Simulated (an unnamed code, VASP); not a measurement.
## Cr2Co: VASP beside the unnamed code

```
CELL_PARAMETERS angstrom
0.00000 3.26909 3.26909
3.26909 0.00000 3.26909
3.26909 3.26909 0.00000
ATOMIC_POSITIONS crystal
Co 0.99970 0.99338 0.00376
Co 0.25592 0.24527 0.24096
Cr 0.60782 0.63127 0.61831
Cr 0.11496 0.63182 0.62831
Cr 0.62993 0.14486 0.60883
Cr 0.62834 0.62087 0.12332
```

Change from the starting cell: atoms moved at random, drawn with an rms of 0.05 Å.

Alike in both runs: task single point; functional PBE; k mesh 7 × 7 × 7; occupations fermi-dirac, width 0.05 eV; collinear spin, ferromagnetic start.

|  | VASP | unnamed code |
| --- | --- | --- |
| version | VASP 6.6.1 | unnamed code |
| potentials or method | VASP PAW PBE potentials, release 64 (Co, Cr_pv) | unnamed-code PAW |
| plane-wave cutoff (eV) | 520 | 420 |
| valence electrons in the cell | 66 | 90 |

|  | VASP | unnamed code | unnamed code less VASP |
| --- | --- | --- | --- |
| gap on the k mesh at the Fermi level (eV) | none | none | - |
| pressure (GPa) | -0.7 | -0.2 | +0.48 |
| largest component of the traceless stress (GPa) | 0.53 | 0.49 | -0.038 |
| rms of the force components (eV/Å) | 0.467 | 0.454 | -0.0133 |
| net moment per atom (μB) | 0.13 | 0.03 | -0.106 |
| size of the moment on the site where the two differ most (μB) | 0.28 | 0.64 | +0.364 |

The net moments differ so much that the two runs ended in different magnetic states, which moves the other rows too. Site moments also hang on the region over which each program counts them. Atom by atom the forces differ by 0.018 eV/Å (rms over components). A gap of «none» marks a metal or a gap that the smearing closes. The two sets of potentials don't hold the same shells in valence.

Caveats: the starting moments weren't kept (unnamed code).

Time and hardware:

- unnamed code: 6.0 min of wall time on 2 threads of an Arm Neoverse V2, started by `dft run input.yaml --threads 2 --pin off --max-ram 5120MiB --backend cpu --events-out ev --progress --plain --runs-dir out`.

Each run was timed once on a host shared with other jobs, which can slow it. A run may also have computed things that aren't shown. The unnamed code was a development build.
